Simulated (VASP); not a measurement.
# CdAg3 (Pm-3m) in VASP: single point with PBEsol

Aim: the single point of CdAg3 with PBEsol.

All numbers are computed with VASP 6.6.1; they aren't measurements. Logs are shortened: lines on timing, memory, paths and dates and some standing lists are left out, and cuts for length are marked.

## (1) The cell of the first run

It takes space group Pm-3m (No. 221, cubic). The conventional cell has a = 4.159 Å, b = 4.159 Å, c = 4.159 Å, α = 90.00°, β = 90.00°, γ = 90.00°. Cd (site symmetry m-3m) has 12 Ag at 2.94 Å within 3.9 Å. Ag (site symmetry 4/mmm) has 4 Cd at 2.94 Å and 8 Ag at 2.94 Å within 3.9 Å.

## (2) Single point, PBEsol

Contents of INCAR:

```
PREC = Accurate
ENCUT = 500
EDIFF = 1E-6
ISMEAR = -1
SIGMA = 0.05
LREAL = F
LASPH = T
NELM = 120
ALGO = Normal
ISIF = 2
LWAVE = F
LCHARG = F
GGA = PS
NBANDS = 30
GGA_COMPAT = F
```

Contents of KPOINTS:

```
Automatic mesh
0
Gamma
  6 6 6
```

Contents of POSCAR:

```
CdAg3
1.0
    4.1594190000      0.0000000000      0.0000000000
    0.0000000000      4.1594190000      0.0000000000
    0.0000000000      0.0000000000      4.1594190000
Cd Ag
1 3
Direct
    0.0000000000      0.0000000000      0.0000000000
    0.0000000000      0.5000000000      0.5000000000
    0.5000000000      0.0000000000      0.5000000000
    0.5000000000      0.5000000000      0.0000000000
```

Potentials or basis: VASP PAW PBE potentials, release 64 (Cd, Ag).

Started as:

```
$ cat potpaw_PBE.64/Cd/POTCAR potpaw_PBE.64/Ag/POTCAR > POTCAR
$ mpirun -np 1 vasp_std > vasp.out
```

OUTCAR:

```text
PREC = Accurate
   ENCUT = 500
   EDIFF = 1E-6
   ISMEAR = -1
   LREAL = F
   LASPH = T
   NELM = 120
   ISIF = 2
   GGA = PS

 ion  position               nearest neighbor table
   1  0.000  0.000  0.000-   2 2.94   3 2.94   4 2.94   2 2.94   3 2.94   2 2.94   4 2.94   2 2.94
                             3 2.94   4 2.94   3 2.94   4 2.94
   2  0.000  0.500  0.500-   1 2.94   3 2.94   4 2.94   1 2.94   4 2.94   1 2.94   3 2.94   1 2.94
                             3 2.94   4 2.94   4 2.94   3 2.94
   3  0.500  0.000  0.500-   1 2.94   2 2.94   4 2.94   1 2.94   4 2.94   2 2.94   4 2.94   4 2.94
                             1 2.94   2 2.94   1 2.94   2 2.94
   4  0.500  0.500  0.000-   1 2.94   2 2.94   3 2.94   2 2.94   3 2.94   1 2.94   3 2.94   3 2.94
                             1 2.94   2 2.94   2 2.94   1 2.94

  LATTYP: Found a simple cubic cell.
 ALAT       =     4.1594190000

  Lattice vectors:

 A1 = (   4.1594190000,   0.0000000000,   0.0000000000)
 A2 = (   0.0000000000,   4.1594190000,   0.0000000000)
 A3 = (   0.0000000000,   0.0000000000,   4.1594190000)

Analysis of symmetry for initial positions (statically):
=====================================================================
 Subroutine PRICEL returns:
 Original cell was already a primitive cell.

 Routine SETGRP: Setting up the symmetry group for a
 simple cubic supercell.

 Subroutine GETGRP returns: Found 48 space group operations
 (whereof 48 operations were pure point group operations)
 out of a pool of 48 trial point group operations.

The static configuration has the point symmetry O_h .

Analysis of symmetry for dynamics (positions and initial velocities):
=====================================================================
 Subroutine PRICEL returns:
 Original cell was already a primitive cell.

 Routine SETGRP: Setting up the symmetry group for a
 simple cubic supercell.

 Subroutine GETGRP returns: Found 48 space group operations
 (whereof 48 operations were pure point group operations)
 out of a pool of 48 trial point group operations.

The dynamic configuration has the point symmetry O_h .

 Subroutine INISYM returns: Found 48 space group operations
 (whereof 48 operations are pure point group operations),
 and found     1 'primitive' translations

----------------------------------------------------------------------------------------

                                     Primitive cell

  volume of cell :      71.9611

  direct lattice vectors                    reciprocal lattice vectors
     4.159419000  0.000000000  0.000000000     0.240418193  0.000000000  0.000000000
     0.000000000  4.159419000  0.000000000     0.000000000  0.240418193  0.000000000
     0.000000000  0.000000000  4.159419000     0.000000000  0.000000000  0.240418193

  length of vectors
     4.159419000  4.159419000  4.159419000     0.240418193  0.240418193  0.240418193

  position of ions in fractional coordinates (direct lattice)
     0.000000000  0.000000000  0.000000000
     0.000000000  0.500000000  0.500000000
     0.500000000  0.000000000  0.500000000
     0.500000000  0.500000000  0.000000000

  ion indices of the primitive-cell ions
   primitive index   ion index
                 1           1
                 2           2
                 3           3
                 4           4

----------------------------------------------------------------------------------------

 KPOINTS: Automatic mesh

Automatic generation of k-mesh.
 Grid dimensions read from file:
 generate k-points for:    6    6    6

 Generating k-lattice:

  Cartesian coordinates                     Fractional coordinates (reciprocal lattice)
     0.040069699  0.000000000  0.000000000     0.166666667  0.000000000  0.000000000
     0.000000000  0.040069699  0.000000000     0.000000000  0.166666667  0.000000000
     0.000000000  0.000000000  0.040069699     0.000000000  0.000000000  0.166666667

  Length of vectors
     0.040069699  0.040069699  0.040069699

  Shift w.r.t. Gamma in fractional coordinates (k-lattice)
     0.000000000  0.000000000  0.000000000

 Subroutine IBZKPT returns following result:
 ===========================================

 Found     20 irreducible k-points:

 Following reciprocal coordinates:
            Coordinates               Weight
  0.000000  0.000000  0.000000      1.000000
  0.166667  0.000000  0.000000      6.000000
  0.333333  0.000000  0.000000      6.000000
  0.500000  0.000000  0.000000      3.000000
  0.166667  0.166667  0.000000     12.000000
  0.333333  0.166667  0.000000     24.000000
[... 12 lines left out ...]
  0.500000  0.500000  0.333333      6.000000
  0.500000  0.500000  0.500000      1.000000
   k-points           NKPTS =     20   k-points in BZ     NKDIM =     20   number of bands    NBANDS=     30
   number of dos      NEDOS =    301   number of ions     NIONS =      4
   total plane-waves  NPLWV =  27000
   dimension x,y,z NGX =    30 NGY =   30 NGZ =   30
   dimension x,y,z NGXF=    60 NGYF=   60 NGZF=   60
   ions per type =               1   3
   NGX,Y,Z   is equivalent  to a cutoff of  11.99, 11.99, 11.99 a.u.
   NGXF,Y,Z  is equivalent  to a cutoff of  23.98, 23.98, 23.98 a.u.
 SYSTEM =  unknown system
   PREC   = accura    normal or accurate (medium, high low for compatibility)
   ISTART =      0    job   : 0-new  1-cont  2-samecut
   ICHARG =      2    charge: 1-file 2-atom 10-const
   ISPIN  =      1    spin polarized calculation?
   LNONCOLLINEAR =      F non collinear calculations
   LSORBIT =      F    spin-orbit coupling
   LASPH  =      T    aspherical Exc in radial PAW
   ENCUT  =  500.0 eV  36.75 Ry    6.06 a.u.   7.58  7.58  7.58*2*pi/ulx,y,z
   NELM   =    120;   NELMIN=  2; NELMDL= -5     # of ELM steps
   EDIFF  = 0.1E-05   stopping-criterion for ELM
   LREAL  =      F    real-space projection
   EDIFFG = 0.1E-04   stopping-criterion for IOM
   NSW    =      0    number of steps for IOM
   IBRION =     -1    ionic relax: 0-MD 1-quasi-New 2-CG
   NFREE  =      0    steps in history (QN), initial steepest desc. (CG)
   ISIF   =      2    stress and relaxation
   ISYM   =      2    0-nonsym 1-usesym 2-fastsym
   POTIM  = 0.5000    time-step for ionic-motion
   TEBEG  =    0.0;   TEEND  =   0.0 temperature during run
   PSTRESS=    0.0 pullay stress
   NELECT =      45.0000    total number of electrons
   NUPDOWN=      -1.0000    fix difference up-down
   EMIN   =  10.00;   EMAX   =-10.00  energy-range for DOS
   EFERMI =   0.00;   METHOD = LEGACY
   ISMEAR =    -1;   SIGMA  =   0.05  broadening in eV -4-tet -1-fermi 0-gaus
   EFERMI_NEDOS =   21; number of points for ismear=-14 and -15
   IALGO  =     38    algorithm
   IMIX   =      4    mixing-type and parameters
     AMIX     =   0.40;   BMIX     =  1.00
     AMIX_MAG =   1.60;   BMIX_MAG =  1.00
  volume/ion in A,a.u.               =      17.99       121.40
  Fermi-wavevector in a.u.,A,eV,Ry     =   1.399952  2.645525 26.665572  1.959864
  Thomas-Fermi vector in A             =   2.522960
   LORBIT       =      0    0 simple, 1 ext, 2 COOP (PROOUT), +10 PAW based schemes
   GGA     = PS    functional components
   LHFCALC =     F    Hartree Fock is set to
   AEXX    =    0.0000 exact exchange contribution
   IVDW    =     0    specifies the selected vdW correction
   LEPSILON=     F    determine dielectric tensor
   LRPA    =     F    only Hartree local field effects (RPA)
 non-spin polarized calculation
  energy-cutoff  :      500.00
  volume of cell :       71.96
 maximum number of plane-waves:      1856
   NGX = 15   NGY = 15   NGZ = 15

 number of electron      45.0000032 magnetization

 Free energy of the ion-electron system (eV)
  ---------------------------------------------------
  ext. energy  EPLUGINS =         0.00000000
  ---------------------------------------------------
  free energy    TOTEN  =       -11.31372445 eV

  energy without entropy =      -11.30179649  energy(sigma->0) =      -11.30776047

 E-fermi :   6.8488     XC(G=0): -12.1358

 val. band max:        6.8431839473   @ k =   0.1667   0.1667   0.1667
 cond. band min:       6.8766986666   @ k =   0.5000   0.3333   0.0000
 fundamental gap:      0.0335147194
 Fermi energy:         6.8488339098

 k-point     1 :       0.0000    0.0000    0.0000
  band No.  band energies     occupation
      1      -2.2439      2.00000
      2      -2.2439      2.00000
      3      -2.1102      2.00000
      4      -2.1102      2.00000
      5      -2.1102      2.00000
      6      -1.5737      2.00000
[... 22 lines left out ...]
     29      15.9929      0.00000
     30      15.9929      0.00000

 k-point     2 :       0.1667    0.0000    0.0000
  band No.  band energies     occupation
      1      -2.2057      2.00000
      2      -2.1757      2.00000
      3      -2.0951      2.00000
      4      -2.0728      2.00000
      5      -2.0728      2.00000
      6      -1.2988      2.00000
[... 22 lines left out ...]
     29      15.3361      0.00000
     30      15.3361      0.00000

 k-point     3 :       0.3333    0.0000    0.0000
  band No.  band energies     occupation
      1      -2.1287      2.00000
      2      -2.0642      2.00000
      3      -2.0384      2.00000
      4      -1.9926      2.00000
      5      -1.9926      2.00000
      6      -0.5047      2.00000
[... 22 lines left out ...]
     29      14.2560      0.00000
     30      14.2613      0.00000

 k-point     4 :       0.5000    0.0000    0.0000
  band No.  band energies     occupation
      1      -2.0900      2.00000
      2      -2.0485      2.00000
      3      -1.9678      2.00000
      4      -1.9494      2.00000
      5      -1.9494      2.00000
      6       0.5353      2.00000
[... 22 lines left out ...]
     29      13.4243      0.00000
     30      13.8562      0.00000

 k-point     5 :       0.1667    0.1667    0.0000
  band No.  band energies     occupation
      1      -2.1669      2.00000
      2      -2.1209      2.00000
      3      -2.0691      2.00000
      4      -2.0527      2.00000
      5      -2.0509      2.00000
      6      -1.0281      2.00000
[... 22 lines left out ...]
     29      15.6057      0.00000
     30      15.8034      0.00000
[... 394 lines left out ...]
     29      18.7230      0.00000
     30      18.9207      0.00000

 k-point    18 :       0.5000    0.3333    0.3333
  band No.  band energies     occupation
      1      -2.1380      2.00000
      2      -2.1330      2.00000
      3      -2.1163      2.00000
      4      -1.8761      2.00000
      5      -1.8184      2.00000
      6       0.1842      2.00000
[... 22 lines left out ...]
     29      19.5074      0.00000
     30      19.5461      0.00000

 k-point    19 :       0.5000    0.5000    0.3333
  band No.  band energies     occupation
      1      -2.1897      2.00000
      2      -2.1504      2.00000
      3      -2.1504      2.00000
      4      -1.8606      2.00000
      5      -1.8058      2.00000
      6       0.0591      2.00000
[... 22 lines left out ...]
     29      20.1028      0.00000
     30      20.7980      0.00000

 k-point    20 :       0.5000    0.5000    0.5000
  band No.  band energies     occupation
      1      -2.2089      2.00000
      2      -2.2089      2.00000
      3      -2.2089      2.00000
      4      -1.8236      2.00000
      5      -1.8236      2.00000
      6      -0.0783      2.00000
[... 22 lines left out ...]
     29      21.3325      0.00000
     30      21.3354      0.00000

------------------------ aborting loop because EDIFF is reached ----------------------------------------

  FORCE on cell =-STRESS in cart. coord.  units (eV):
  Direction    XX          YY          ZZ          XY          YZ          ZX
  --------------------------------------------------------------------------------------
  -------------------------------------------------------------------------------------
  Total       -1.6958311     -1.6958311     -1.6958311      0.0000000      0.0000000      0.0000000
  in kB      -37.7567984    -37.7567984    -37.7567984      0.0000000      0.0000000      0.0000000
  external PRESSURE =     -37.7567984 kB  Pullay stress =       0.0000000 kB

 VOLUME and BASIS-vectors are now :
 -----------------------------------------------------------------------------
  energy-cutoff  :      500.00
  volume of cell :       71.96
      direct lattice vectors                 reciprocal lattice vectors
     4.159419000  0.000000000  0.000000000     0.240418193  0.000000000  0.000000000
     0.000000000  4.159419000  0.000000000     0.000000000  0.240418193  0.000000000
     0.000000000  0.000000000  4.159419000     0.000000000  0.000000000  0.240418193

 POSITION                                       TOTAL-FORCE (eV/Angst)
 -----------------------------------------------------------------------------------
      0.00000      0.00000      0.00000         0.000000      0.000000      0.000000
      0.00000      2.07971      2.07971         0.000000      0.000000      0.000000
      2.07971      0.00000      2.07971         0.000000      0.000000      0.000000
      2.07971      2.07971      0.00000         0.000000      0.000000      0.000000
 -----------------------------------------------------------------------------------
    total drift:                                0.000000      0.000000     -0.000000

  FREE ENERGIE OF THE ION-ELECTRON SYSTEM (eV)
  ---------------------------------------------------
  free  energy   TOTEN  =       -11.3137244501 eV

  energy  without entropy=      -11.3017964922  energy(sigma->0) =      -11.30776047
```

Wall time 20 s (1 thread of Intel Xeon Platinum 8375C at 2.90GHz (Ice Lake), shared host); peak memory 0.18 GiB.

What came out:

| Property | Result |
| --- | --- |
| Free energy | -11.3137 eV |
| Pressure | -3.8 GPa |
| Band gap on the k mesh | zero (an odd number of electrons rules out a gap without spin polarisation) |

Caveat: the cell stands under tension; the PAW data sets were made with another functional, which shifts forces and pressure a little.

The gap in the log of VASP goes by the Fermi energy; the results here count the filled bands.